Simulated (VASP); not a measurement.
# MgBe (P-3m1) in VASP: single point with PBE

Aim: the single point of MgBe with PBE.

All numbers are computed with VASP 6.6.1; they aren't measurements. Logs are shortened: lines on timing, memory, paths and dates and some standing lists are left out, and cuts for length are marked.

## (1) The cell of the first run

Symmetry: P-3m1, No. 164, trigonal system. The conventional cell has a = 3.169 Å, b = 3.169 Å, c = 9.199 Å, α = 90.00°, β = 90.00°, γ = 120.00°. Within 3.8 Å of Be (site symmetry 3m) lie 4 Mg at 2.92 to 3.71 Å and 9 Be at 3.17 to 3.70 Å. Within 3.2 Å of Mg (site symmetry 3m) lie 9 Mg at 2.32 to 3.17 Å and 3 Be at 2.92 Å.

## (2) Single point, PBE (Sr replaced by Be, lengths x 0.823, strained)

The input, INCAR:

```
SYSTEM = MgBe
ALGO     = Normal         ! electronic algorithm
EDIFF    = 1E-7           ! SCF threshold, eV
ENCUT    = 520            ! plane-wave cutoff, eV
GGA      = PE             ! functional
ISIF     = 2              ! what is computed and relaxed
ISMEAR   = 0              ! smearing method
LASPH    = .True.         ! aspherical terms in the spheres
LCHARG   = .True.         ! write CHGCAR
LELF     = .True.         ! ELF
LREAL    = .False.        ! projectors in reciprocal space
LVHAR    = .True.       
LWAVE    = .False.        ! write WAVECAR
NBANDS   = 12             ! bands
NELM     = 100            ! most SCF steps
PREC     = Accurate       ! precision mode
SIGMA    = 0.1            ! smearing width, eV
```

The input, KPOINTS:

```
k-points
0
Gamma
  6 6 2
  0 0 0
```

The input, POSCAR:

```
MgBe
1.0
    3.1690622783      0.0000000000      0.0000000000
   -1.5845311392      2.7444884392      0.0000000000
    0.0000000000      0.0000000000      9.1989623438
Be Mg
2 2
Direct
    0.6666666700      0.3333333300      0.1745493500
    0.3333333300      0.6666666700      0.8254506500
    0.3333333300      0.6666666700      0.4223121865
    0.6666666700      0.3333333300      0.5776878135
```

Potentials or basis: VASP PAW PBE potentials, release 64 (Be, Mg).

Run with:

```
$ cat potpaw_PBE.64/Be/POTCAR potpaw_PBE.64/Mg/POTCAR > POTCAR
$ mpirun -np 1 vasp_std > vasp.out
```

OUTCAR:

```text
SYSTEM = MgBe
   EDIFF = 1E-7
   ENCUT = 520
   GGA = PE
   ISIF = 2
   ISMEAR = 0
   LASPH = .True.
   LREAL = .False.
   NELM = 100
   PREC = Accurate

 ion  position               nearest neighbor table
   1  0.667  0.333  0.175-   3 2.92   3 2.92   3 2.92
   2  0.333  0.667  0.825-   4 2.92   4 2.92   4 2.92
   3  0.333  0.667  0.422-   4 2.32   4 2.32   4 2.32   1 2.92   1 2.92   1 2.92
   4  0.667  0.333  0.578-   3 2.32   3 2.32   3 2.32   2 2.92   2 2.92   2 2.92

  LATTYP: Found a hexagonal cell.
 ALAT       =     3.1690622783
 C/A-ratio  =     2.9027395286

  Lattice vectors:

 A1 = (   3.1690622783,   0.0000000000,   0.0000000000)
 A2 = (  -1.5845311392,   2.7444884392,   0.0000000000)
 A3 = (   0.0000000000,   0.0000000000,   9.1989623438)

Analysis of symmetry for initial positions (statically):
=====================================================================
 Subroutine PRICEL returns:
 Original cell was already a primitive cell.

 Routine SETGRP: Setting up the symmetry group for a
 hexagonal supercell.

 Subroutine GETGRP returns: Found 12 space group operations
 (whereof 12 operations were pure point group operations)
 out of a pool of 24 trial point group operations.

The static configuration has the point symmetry D_3d.

Analysis of symmetry for dynamics (positions and initial velocities):
=====================================================================
 Subroutine PRICEL returns:
 Original cell was already a primitive cell.

 Routine SETGRP: Setting up the symmetry group for a
 hexagonal supercell.

 Subroutine GETGRP returns: Found 12 space group operations
 (whereof 12 operations were pure point group operations)
 out of a pool of 24 trial point group operations.

The dynamic configuration has the point symmetry D_3d.

 Subroutine INISYM returns: Found 12 space group operations
 (whereof 12 operations are pure point group operations),
 and found     1 'primitive' translations

----------------------------------------------------------------------------------------

                                     Primitive cell

  volume of cell :      80.0076

  direct lattice vectors                    reciprocal lattice vectors
     3.169062278  0.000000000  0.000000000     0.315550757  0.182183314  0.000000000
    -1.584531139  2.744488439  0.000000000     0.000000000  0.364366629  0.000000000
     0.000000000  0.000000000  9.198962344     0.000000000  0.000000000  0.108707913

  length of vectors
     3.169062278  3.169062278  9.198962344     0.364366629  0.364366629  0.108707913

  position of ions in fractional coordinates (direct lattice)
     0.666666670  0.333333330  0.174549350
     0.333333330  0.666666670  0.825450650
     0.333333330  0.666666670  0.422312187
     0.666666670  0.333333330  0.577687813

  ion indices of the primitive-cell ions
   primitive index   ion index
                 1           1
                 2           2
                 3           3
                 4           4

----------------------------------------------------------------------------------------

 KPOINTS: k-points

Automatic generation of k-mesh.
 Grid dimensions read from file:
 generate k-points for:    6    6    2

 Generating k-lattice:

  Cartesian coordinates                     Fractional coordinates (reciprocal lattice)
     0.052591793  0.030363886  0.000000000     0.166666667 -0.000000000  0.000000000
     0.000000000  0.060727771  0.000000000     0.000000000  0.166666667  0.000000000
     0.000000000  0.000000000  0.054353957     0.000000000  0.000000000  0.500000000

  Length of vectors
     0.060727771  0.060727771  0.054353957

  Shift w.r.t. Gamma in fractional coordinates (k-lattice)
     0.000000000  0.000000000  0.000000000

 Subroutine IBZKPT returns following result:
 ===========================================

 Found     14 irreducible k-points:

 Following reciprocal coordinates:
            Coordinates               Weight
  0.000000  0.000000  0.000000      1.000000
  0.166667  0.000000  0.000000      6.000000
  0.333333 -0.000000  0.000000      6.000000
  0.500000  0.000000  0.000000      3.000000
  0.166667  0.166667  0.000000      6.000000
  0.333333  0.166667  0.000000     12.000000
  0.333333  0.333333  0.000000      2.000000
  0.000000  0.000000  0.500000      1.000000
  0.166667  0.000000  0.500000      6.000000
  0.333333 -0.000000  0.500000      6.000000
  0.500000  0.000000  0.500000      3.000000
  0.166667  0.166667  0.500000      6.000000
  0.333333  0.166667  0.500000     12.000000
  0.333333  0.333333  0.500000      2.000000
   k-points           NKPTS =     14   k-points in BZ     NKDIM =     14   number of bands    NBANDS=     12
   number of dos      NEDOS =    301   number of ions     NIONS =      4
   total plane-waves  NPLWV =  40320
   dimension x,y,z NGX =    24 NGY =   24 NGZ =   70
   dimension x,y,z NGXF=    48 NGYF=   48 NGZF=  140
   ions per type =               2   2
   NGX,Y,Z   is equivalent  to a cutoff of  12.59, 12.59, 12.65 a.u.
   NGXF,Y,Z  is equivalent  to a cutoff of  25.18, 25.18, 25.30 a.u.
 SYSTEM =  MgBe
   PREC   = accura    normal or accurate (medium, high low for compatibility)
   ISTART =      0    job   : 0-new  1-cont  2-samecut
   ICHARG =      2    charge: 1-file 2-atom 10-const
   ISPIN  =      1    spin polarized calculation?
   LNONCOLLINEAR =      F non collinear calculations
   LSORBIT =      F    spin-orbit coupling
   LASPH  =      T    aspherical Exc in radial PAW
   ENCUT  =  520.0 eV  38.22 Ry    6.18 a.u.   5.89  5.89 17.10*2*pi/ulx,y,z
   NELM   =    100;   NELMIN=  2; NELMDL= -5     # of ELM steps
   EDIFF  = 0.1E-06   stopping-criterion for ELM
   LREAL  =      F    real-space projection
   EDIFFG = 0.1E-05   stopping-criterion for IOM
   NSW    =      0    number of steps for IOM
   IBRION =     -1    ionic relax: 0-MD 1-quasi-New 2-CG
   NFREE  =      0    steps in history (QN), initial steepest desc. (CG)
   ISIF   =      2    stress and relaxation
   ISYM   =      2    0-nonsym 1-usesym 2-fastsym
   POTIM  = 0.5000    time-step for ionic-motion
   TEBEG  =    0.0;   TEEND  =   0.0 temperature during run
   PSTRESS=    0.0 pullay stress
   NELECT =       8.0000    total number of electrons
   NUPDOWN=      -1.0000    fix difference up-down
   EMIN   =  10.00;   EMAX   =-10.00  energy-range for DOS
   EFERMI =   0.00;   METHOD = LEGACY
   ISMEAR =     0;   SIGMA  =   0.10  broadening in eV -4-tet -1-fermi 0-gaus
   EFERMI_NEDOS =   21; number of points for ismear=-14 and -15
   IALGO  =     38    algorithm
   IMIX   =      4    mixing-type and parameters
     AMIX     =   0.40;   BMIX     =  1.00
     AMIX_MAG =   1.60;   BMIX_MAG =  1.00
  volume/ion in A,a.u.               =      20.00       134.98
  Fermi-wavevector in a.u.,A,eV,Ry     =   0.759850  1.435908  7.855622  0.577372
  Thomas-Fermi vector in A             =   1.858736
   LORBIT       =      0    0 simple, 1 ext, 2 COOP (PROOUT), +10 PAW based schemes
   GGA     = PE    functional components
   LHFCALC =     F    Hartree Fock is set to
   AEXX    =    0.0000 exact exchange contribution
   IVDW    =     0    specifies the selected vdW correction
   LEPSILON=     F    determine dielectric tensor
   LRPA    =     F    only Hartree local field effects (RPA)
 non-spin polarized calculation
 Gauss-broadening in eV      SIGMA  =   0.10
  energy-cutoff  :      520.00
  volume of cell :       80.01
 maximum number of plane-waves:      2184
 NGX is ok and might be reduce to    24
   NGX = 11   NGY = 11   NGZ = 35

 number of electron       8.0000000 magnetization

 Free energy of the ion-electron system (eV)
  ---------------------------------------------------
  ext. energy  EPLUGINS =         0.00000000
  ---------------------------------------------------
  free energy    TOTEN  =        -4.32223761 eV

  energy without entropy =       -4.31208308  energy(sigma->0) =       -4.31716034

 E-fermi :   2.1961     XC(G=0):  -8.2967

 val. band max:        2.1517266239   @ k =   0.3333   0.3333   0.5000
 cond. band min:       2.2203386840   @ k =   0.3333   0.3333   0.0000
 fundamental gap:      0.0686120601
 Fermi energy:         2.1960557184

 k-point     1 :       0.0000    0.0000    0.0000
  band No.  band energies     occupation
      1      -5.6393      2.00000
      2      -3.3692      2.00000
      3      -2.5938      2.00000
      4       1.5121      2.00000
      5       1.8240      2.00000
      6       7.7144      0.00000
      7       9.5238      0.00000
      8       9.5238      0.00000
      9       9.6925      0.00000
     10       9.6925      0.00000
     11      11.1661      0.00000
     12      12.0039      0.00000

 k-point     2 :       0.1667    0.0000    0.0000
  band No.  band energies     occupation
      1      -5.0978      2.00000
      2      -2.8793      2.00000
      3      -2.1127      2.00000
      4       1.9949      1.99555
      5       2.2437      0.50034
      6       6.7974      0.00000
      7       7.8011      0.00000
      8       8.1090      0.00000
      9       8.5421      0.00000
     10       8.5823      0.00000
     11       9.0703      0.00000
     12      10.2692      0.00000

 k-point     3 :       0.3333   -0.0000    0.0000
  band No.  band energies     occupation
      1      -3.5030      2.00000
      2      -1.4310      2.00000
      3      -0.6854      2.00000
      4       2.2878      0.19433
      5       3.3647      0.00000
      6       3.8829      0.00000
      7       4.4580      0.00000
      8       4.9807      0.00000
      9       7.4088      0.00000
     10       8.0649      0.00000
     11       8.2723      0.00000
     12       8.6747      0.00000

 k-point     4 :       0.5000    0.0000    0.0000
  band No.  band energies     occupation
      1      -0.9768      2.00000
      2      -0.9391      2.00000
      3       0.8093      2.00000
      4       0.9159      2.00000
      5       1.7699      2.00000
      6       1.9650      1.99892
      7       5.1003      0.00000
      8       5.3000      0.00000
      9       6.6375      0.00000
     10       6.9920      0.00000
     11       7.1427      0.00000
     12       7.6659      0.00000

 k-point     5 :       0.1667    0.1667    0.0000
  band No.  band energies     occupation
      1      -4.0296      2.00000
      2      -1.9088      2.00000
      3      -1.1568      2.00000
      4       2.9144      0.00000
      5       2.9176      0.00000
      6       4.9233      0.00000
      7       5.3556      0.00000
      8       6.3740      0.00000
      9       6.6827      0.00000
     10       7.0533      0.00000
     11       7.0843      0.00000
     12       8.6160      0.00000
[... 78 lines left out ...]
      1      -0.9372      2.00000
      2      -0.9007      2.00000
      3       0.5225      2.00000
      4       0.5715      2.00000
      5       2.4672      0.00013
      6       2.8713      0.00000
      7       3.5295      0.00000
      8       4.5967      0.00000
      9       7.2241      0.00000
     10       7.2813      0.00000
     11       7.7724      0.00000
     12       8.0388      0.00000

 k-point    12 :       0.1667    0.1667    0.5000
  band No.  band energies     occupation
      1      -3.9928      2.00000
      2      -2.3199      2.00000
      3      -0.1232      2.00000
      4       0.9160      2.00000
      5       4.7120      0.00000
      6       4.9581      0.00000
      7       5.7915      0.00000
      8       5.9737      0.00000
      9       6.2988      0.00000
     10       7.2601      0.00000
     11       7.6412      0.00000
     12       7.6811      0.00000

 k-point    13 :       0.3333    0.1667    0.5000
  band No.  band energies     occupation
      1      -1.9132      2.00000
      2      -0.4212      2.00000
      3       1.0083      2.00000
      4       1.6140      2.00000
      5       2.4440      0.00045
      6       2.9986      0.00000
      7       4.2181      0.00000
      8       4.5772      0.00000
      9       5.1958      0.00000
     10       5.8823      0.00000
     11       6.7888      0.00000
     12       7.6327      0.00000

 k-point    14 :       0.3333    0.3333    0.5000
  band No.  band energies     occupation
      1       0.4899      2.00000
      2       0.4899      2.00000
      3       0.5631      2.00000
      4       1.9765      1.99809
      5       1.9765      1.99809
      6       2.1517      1.46928
      7       3.7461      0.00000
      8       4.0996      0.00000
      9       4.0996      0.00000
     10       5.2897      0.00000
     11       5.2897      0.00000
     12       6.6359      0.00000

------------------------ aborting loop because EDIFF is reached ----------------------------------------

  FORCE on cell =-STRESS in cart. coord.  units (eV):
  Direction    XX          YY          ZZ          XY          YZ          ZX
  --------------------------------------------------------------------------------------
  -------------------------------------------------------------------------------------
  Total        0.5266414      0.5266414      4.0636860     -0.0000000      0.0000000      0.0000000
  in kB       10.5461656     10.5461656     81.3766315     -0.0000000      0.0000000      0.0000000
  external PRESSURE =      34.1563209 kB  Pullay stress =       0.0000000 kB

 VOLUME and BASIS-vectors are now :
 -----------------------------------------------------------------------------
  energy-cutoff  :      520.00
  volume of cell :       80.01
      direct lattice vectors                 reciprocal lattice vectors
     3.169062278  0.000000000  0.000000000     0.315550757  0.182183314  0.000000000
    -1.584531139  2.744488439  0.000000000     0.000000000  0.364366629  0.000000000
     0.000000000  0.000000000  9.198962344     0.000000000  0.000000000  0.108707913

 POSITION                                       TOTAL-FORCE (eV/Angst)
 -----------------------------------------------------------------------------------
      1.58453      0.91483      1.60567         0.000000      0.000000     -0.151637
     -0.00000      1.82966      7.59329        -0.000000     -0.000000      0.151637
     -0.00000      1.82966      3.88483         0.000000     -0.000000     -5.919763
      1.58453      0.91483      5.31413        -0.000000      0.000000      5.919763
 -----------------------------------------------------------------------------------
    total drift:                               -0.000000      0.000000      0.000000

  FREE ENERGIE OF THE ION-ELECTRON SYSTEM (eV)
  ---------------------------------------------------
  free  energy   TOTEN  =        -4.3222376061 eV

  energy  without entropy=       -4.3120830806  energy(sigma->0) =       -4.31716034
```

Run time: 8.4 s. Hardware: 1 thread of Intel Xeon 6975P-C (Granite Rapids), shared host; peak memory 0.19 GiB.

What came out:

* Free energy: -4.3222 eV
* Pressure: 3.4 GPa
* Largest force: 5.920 eV/Å
* Band gap on the k mesh: zero (bands 4 and 5 overlap by 1.14 eV)

Forces in eV/Å, atoms in the order of the input:
```
Be   0.000  0.000 -0.152
Be   0.000  0.000  0.152
Mg   0.000  0.000 -5.920
Mg   0.000  0.000  5.920
```

Caveat: the k points lie up to 0.38 Å⁻¹ apart, too coarse for converged energies and pressures of a metal; the cell differs from its parent crystal (Sr replaced by Be, lengths x 0.823, strained); forces of over 1 eV/Å act on the atoms, so gaps and moduli don't describe the material at rest.
